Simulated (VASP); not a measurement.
# HfFe2 (Fd-3m) in VASP: single point with PBEsol

Aim: the single point of HfFe2 with PBEsol.

Program: VASP 6.6.1. These are calculated values, not measurements. Logs are shortened: lines on timing, memory, paths and dates and some standing lists are left out, and cuts for length are marked.

### Step 1. The cell of the first run

It takes space group Fd-3m (No. 227, cubic). Conventional cell: a = 7.019 Å, b = 7.019 Å, c = 7.019 Å, α = 90.00°, β = 90.00°, γ = 90.00°. Within 3.8 Å of Hf (site symmetry -43m) lie 12 Fe at 2.91 Å and 4 Hf at 3.04 Å. Within 3.3 Å of Fe (site symmetry -3m) lie 6 Fe at 2.48 Å and 6 Hf at 2.91 Å.

### Step 2. Single point, PBEsol, collinear spin, ferromagnetic start

Input file INCAR:

```
SYSTEM = HfFe2
PREC = Accurate
ENCUT = 520
EDIFF = 1E-7
ISMEAR = -1
SIGMA = 0.1
LREAL = .FALSE.
LASPH = .TRUE.
NELM = 150
ALGO = Normal
ISIF = 2
LWAVE = .FALSE.
LCHARG = .TRUE.
ISPIN = 2
MAGMOM = 0 0 2.4 2.4 2.4 2.4
LORBIT = 11
LMAXMIX = 4
GGA = PS
LELF = .TRUE.
LVHAR = .TRUE.
NBANDS = 39
```

Input file KPOINTS:

```
regular mesh
0
G
  5 5 5
  0 0 0
```

Input file POSCAR:

```
HfFe2
1.0
    0.0000000000      3.5094110000      3.5094110000
    3.5094110000      0.0000000000      3.5094110000
    3.5094110000      3.5094110000      0.0000000000
Hf Fe
2 4
Direct
    0.0000000000      0.0000000000      0.0000000000
    0.2500000000      0.2500000000      0.2500000000
    0.6250000000      0.6250000000      0.6250000000
    0.1250000000      0.6250000000      0.6250000000
    0.6250000000      0.1250000000      0.6250000000
    0.6250000000      0.6250000000      0.1250000000
```

Potentials or basis: VASP PAW PBE potentials, release 64 (Hf_pv, Fe).

The run is started by

```sh
> cat potpaw_PBE.64/Hf_pv/POTCAR potpaw_PBE.64/Fe/POTCAR > POTCAR
> mpirun -np 1 vasp_std > vasp.out
```

OUTCAR:

```text
SYSTEM = HfFe2
   PREC = Accurate
   ENCUT = 520
   EDIFF = 1E-7
   ISMEAR = -1
   LREAL = .FALSE.
   LASPH = .TRUE.
   NELM = 150
   ISIF = 2
   ISPIN = 2
   LORBIT = 11
   GGA = PS

 ion  position               nearest neighbor table
   1  0.000  0.000  0.000-   3 2.91   5 2.91   6 2.91   3 2.91   4 2.91   6 2.91   3 2.91   4 2.91
                             5 2.91   4 2.91   5 2.91   6 2.91   2 3.04   2 3.04   2 3.04   2 3.04
   2  0.250  0.250  0.250-   4 2.91   5 2.91   6 2.91   3 2.91   4 2.91   5 2.91   3 2.91   4 2.91
                             6 2.91   3 2.91   5 2.91   6 2.91   1 3.04   1 3.04   1 3.04   1 3.04
   3  0.625  0.625  0.625-   4 2.48   5 2.48   6 2.48   6 2.48   5 2.48   4 2.48   1 2.91   2 2.91
                             1 2.91   2 2.91   1 2.91   2 2.91
   4  0.125  0.625  0.625-   3 2.48   6 2.48   5 2.48   3 2.48   5 2.48   6 2.48   2 2.91   1 2.91
                             1 2.91   2 2.91   2 2.91   1 2.91
   5  0.625  0.125  0.625-   3 2.48   6 2.48   3 2.48   4 2.48   6 2.48   4 2.48   2 2.91   1 2.91
                             2 2.91   2 2.91   1 2.91   1 2.91
   6  0.625  0.625  0.125-   3 2.48   3 2.48   4 2.48   5 2.48   5 2.48   4 2.48   1 2.91   2 2.91
                             1 2.91   2 2.91   1 2.91   2 2.91

  LATTYP: Found a face centered cubic cell.
 ALAT       =     7.0188220000

  Lattice vectors:

 A1 = (   0.0000000000,   3.5094110000,   3.5094110000)
 A2 = (   3.5094110000,   0.0000000000,   3.5094110000)
 A3 = (   3.5094110000,   3.5094110000,   0.0000000000)

Analysis of symmetry for initial positions (statically):
=====================================================================
 Subroutine PRICEL returns:
 Original cell was already a primitive cell.

 Routine SETGRP: Setting up the symmetry group for a
 face centered cubic supercell.

 Subroutine GETGRP returns: Found 48 space group operations
 (whereof 24 operations were pure point group operations)
 out of a pool of 48 trial point group operations.

The static configuration has the point symmetry T_d .
 The point group associated with its full space group is O_h .

Analysis of symmetry for dynamics (positions and initial velocities):
=====================================================================
 Subroutine PRICEL returns:
 Original cell was already a primitive cell.

 Routine SETGRP: Setting up the symmetry group for a
 face centered cubic supercell.

 Subroutine GETGRP returns: Found 48 space group operations
 (whereof 24 operations were pure point group operations)
 out of a pool of 48 trial point group operations.

The dynamic configuration has the point symmetry T_d .
 The point group associated with its full space group is O_h .

Analysis of structural, dynamic, and magnetic symmetry:
=====================================================================
 Subroutine PRICEL returns:
 Original cell was already a primitive cell.

 Routine SETGRP: Setting up the symmetry group for a
 face centered cubic supercell.

 Subroutine GETGRP returns: Found 48 space group operations
 (whereof 24 operations were pure point group operations)
 out of a pool of 48 trial point group operations.

The overall configuration has the point symmetry T_d .
 The point group associated with its full space group is O_h .

 Subroutine INISYM returns: Found 48 space group operations
 (whereof 24 operations are pure point group operations),
 and found     1 'primitive' translations

----------------------------------------------------------------------------------------

                                     Primitive cell

  volume of cell :      86.4436

  direct lattice vectors                    reciprocal lattice vectors
     0.000000000  3.509411000  3.509411000    -0.142474050  0.142474050  0.142474050
     3.509411000  0.000000000  3.509411000     0.142474050 -0.142474050  0.142474050
     3.509411000  3.509411000  0.000000000     0.142474050  0.142474050 -0.142474050

  length of vectors
     4.963056632  4.963056632  4.963056632     0.246772294  0.246772294  0.246772294

  position of ions in fractional coordinates (direct lattice)
     0.000000000  0.000000000  0.000000000
     0.250000000  0.250000000  0.250000000
     0.625000000  0.625000000  0.625000000
     0.125000000  0.625000000  0.625000000
[... 49 lines left out ...]
 -0.400000  0.400000  0.200000     24.000000
   k-points           NKPTS =     10   k-points in BZ     NKDIM =     10   number of bands    NBANDS=     39
   number of dos      NEDOS =    301   number of ions     NIONS =      6
   total plane-waves  NPLWV =  64000
   dimension x,y,z NGX =    40 NGY =   40 NGZ =   40
   dimension x,y,z NGXF=    80 NGYF=   80 NGZF=   80
   ions per type =               2   4
   NGX,Y,Z   is equivalent  to a cutoff of  13.40, 13.40, 13.40 a.u.
   NGXF,Y,Z  is equivalent  to a cutoff of  26.80, 26.80, 26.80 a.u.
 SYSTEM =  HfFe2
   PREC   = accura    normal or accurate (medium, high low for compatibility)
   ISTART =      0    job   : 0-new  1-cont  2-samecut
   ICHARG =      2    charge: 1-file 2-atom 10-const
   ISPIN  =      2    spin polarized calculation?
   LNONCOLLINEAR =      F non collinear calculations
   LSORBIT =      F    spin-orbit coupling
   LASPH  =      T    aspherical Exc in radial PAW
   ENCUT  =  520.0 eV  38.22 Ry    6.18 a.u.   9.23  9.23  9.23*2*pi/ulx,y,z
   NELM   =    150;   NELMIN=  2; NELMDL= -5     # of ELM steps
   EDIFF  = 0.1E-06   stopping-criterion for ELM
   LREAL  =      F    real-space projection
   EDIFFG = 0.1E-05   stopping-criterion for IOM
   NSW    =      0    number of steps for IOM
   IBRION =     -1    ionic relax: 0-MD 1-quasi-New 2-CG
   NFREE  =      0    steps in history (QN), initial steepest desc. (CG)
   ISIF   =      2    stress and relaxation
   ISYM   =      2    0-nonsym 1-usesym 2-fastsym
   POTIM  = 0.5000    time-step for ionic-motion
   TEBEG  =    0.0;   TEEND  =   0.0 temperature during run
   PSTRESS=    0.0 pullay stress
   NELECT =      52.0000    total number of electrons
   NUPDOWN=      -1.0000    fix difference up-down
   EMIN   =  10.00;   EMAX   =-10.00  energy-range for DOS
   EFERMI =   0.00;   METHOD = LEGACY
   ISMEAR =    -1;   SIGMA  =   0.10  broadening in eV -4-tet -1-fermi 0-gaus
   EFERMI_NEDOS =   21; number of points for ismear=-14 and -15
   IALGO  =     38    algorithm
   IMIX   =      4    mixing-type and parameters
     AMIX     =   0.40;   BMIX     =  1.00
     AMIX_MAG =   1.60;   BMIX_MAG =  1.00
  volume/ion in A,a.u.               =      14.41        97.22
  Fermi-wavevector in a.u.,A,eV,Ry     =   1.381969  2.611543 25.984937  1.909839
  Thomas-Fermi vector in A             =   2.506704
   LORBIT       =     11    0 simple, 1 ext, 2 COOP (PROOUT), +10 PAW based schemes
   GGA     = PS    functional components
   LHFCALC =     F    Hartree Fock is set to
   AEXX    =    0.0000 exact exchange contribution
   IVDW    =     0    specifies the selected vdW correction
   LEPSILON=     F    determine dielectric tensor
   LRPA    =     F    only Hartree local field effects (RPA)
 spin polarized calculation
  energy-cutoff  :      520.00
  volume of cell :       86.44
 maximum number of plane-waves:      2345
 NGX is ok and might be reduce to    40
   NGX = 19   NGY = 19   NGZ = 19

 number of electron      51.9999999 magnetization       6.4992347

 Free energy of the ion-electron system (eV)
  ---------------------------------------------------
  ext. energy  EPLUGINS =         0.00000000
  ---------------------------------------------------
  free energy    TOTEN  =       -58.84073298 eV

  energy without entropy =      -58.69704694  energy(sigma->0) =      -58.76888996

 E-fermi :   5.4684     XC(G=0): -12.6023

 val. band max:        5.4619198935   @ k =   0.2000   0.0000   0.0000
 cond. band min:       5.5207123899   @ k =  -0.4000   0.2000   0.0000
 fundamental gap:      0.0587924963
 Fermi energy:         5.4683511821

 spin component 1

 k-point     1 :       0.0000    0.0000    0.0000
  band No.  band energies     occupation
      1     -24.9275      1.00000
      2     -24.9275      1.00000
      3     -24.9275      1.00000
      4     -24.6044      1.00000
      5     -24.6044      1.00000
      6     -24.6044      1.00000
[... 399 lines left out ...]
     37       9.1463      0.00000
     38       9.9698      0.00000
 Fermi energy:         5.4683511821

 spin component 2

 k-point     1 :       0.0000    0.0000    0.0000
  band No.  band energies     occupation
      1     -25.1238      1.00000
      2     -25.1238      1.00000
      3     -25.1238      1.00000
      4     -24.7909      1.00000
      5     -24.7909      1.00000
      6     -24.7909      1.00000
[... 399 lines left out ...]
     37       9.4562      0.00000
     38      10.0818      0.00000
 [bands above 38 left out]

------------------------ aborting loop because EDIFF is reached ----------------------------------------

  FORCE on cell =-STRESS in cart. coord.  units (eV):
  Direction    XX          YY          ZZ          XY          YZ          ZX
  --------------------------------------------------------------------------------------
  -------------------------------------------------------------------------------------
  Total       -5.3718406     -5.3718406     -5.3718406      0.0000000     -0.0000000      0.0000000
  in kB      -99.5636945    -99.5636945    -99.5636945      0.0000000     -0.0000000      0.0000000
  external PRESSURE =     -99.5636945 kB  Pullay stress =       0.0000000 kB

 VOLUME and BASIS-vectors are now :
 -----------------------------------------------------------------------------
  energy-cutoff  :      520.00
  volume of cell :       86.44
      direct lattice vectors                 reciprocal lattice vectors
     0.000000000  3.509411000  3.509411000    -0.142474050  0.142474050  0.142474050
     3.509411000  0.000000000  3.509411000     0.142474050 -0.142474050  0.142474050
     3.509411000  3.509411000  0.000000000     0.142474050  0.142474050 -0.142474050

 POSITION                                       TOTAL-FORCE (eV/Angst)
 -----------------------------------------------------------------------------------
      0.00000      0.00000      0.00000        -0.000000     -0.000000     -0.000000
      1.75471      1.75471      1.75471         0.000000      0.000000      0.000000
      4.38676      4.38676      4.38676        -0.000000     -0.000000     -0.000000
      4.38676      2.63206      2.63206        -0.000000     -0.000000     -0.000000
      2.63206      4.38676      2.63206        -0.000000     -0.000000     -0.000000
      2.63206      2.63206      4.38676        -0.000000     -0.000000     -0.000000
 -----------------------------------------------------------------------------------
    total drift:                                0.000000      0.000000      0.000000

  FREE ENERGIE OF THE ION-ELECTRON SYSTEM (eV)
  ---------------------------------------------------
  free  energy   TOTEN  =       -58.8407329765 eV

  energy  without entropy=      -58.6970469372  energy(sigma->0) =      -58.76888996

 total charge

# of ion       s       p       d       tot
------------------------------------------
    1        0.384   6.490   1.537   8.411
    2        0.384   6.490   1.537   8.411
    3        0.511   0.542   6.213   7.266
    4        0.511   0.542   6.213   7.266
    5        0.511   0.542   6.213   7.266
    6        0.511   0.542   6.213   7.266
--------------------------------------------------
tot          2.810  15.150  27.927  45.888

 magnetization (x)

# of ion       s       p       d       tot
------------------------------------------
    1       -0.012  -0.109  -0.307  -0.429
    2       -0.012  -0.109  -0.307  -0.429
    3       -0.000  -0.022   1.907   1.885
    4       -0.000  -0.022   1.907   1.885
    5       -0.000  -0.022   1.907   1.885
    6       -0.000  -0.022   1.907   1.885
--------------------------------------------------
tot         -0.026  -0.306   7.016   6.684
```

Run time: 2.8 min. Hardware: 1 thread of Oxide Virtual Turin-like, shared host; peak memory 0.27 GiB.

Results:

```
Free energy                                           : -58.8407 eV
Pressure                                              : -10.0 GPa
Net moment                                            : 6.50 μB per cell
Site moments                                          : Hf -0.43; Fe +1.89 μB
Valence electrons inside the program's atomic spheres : Hf 8.41; Fe 7.27
```

Caveat: the cell stands under tension; the PAW data sets were made with another functional, which shifts forces and pressure a little; spin-orbit coupling is left out, which moves the levels of the heavy elements.
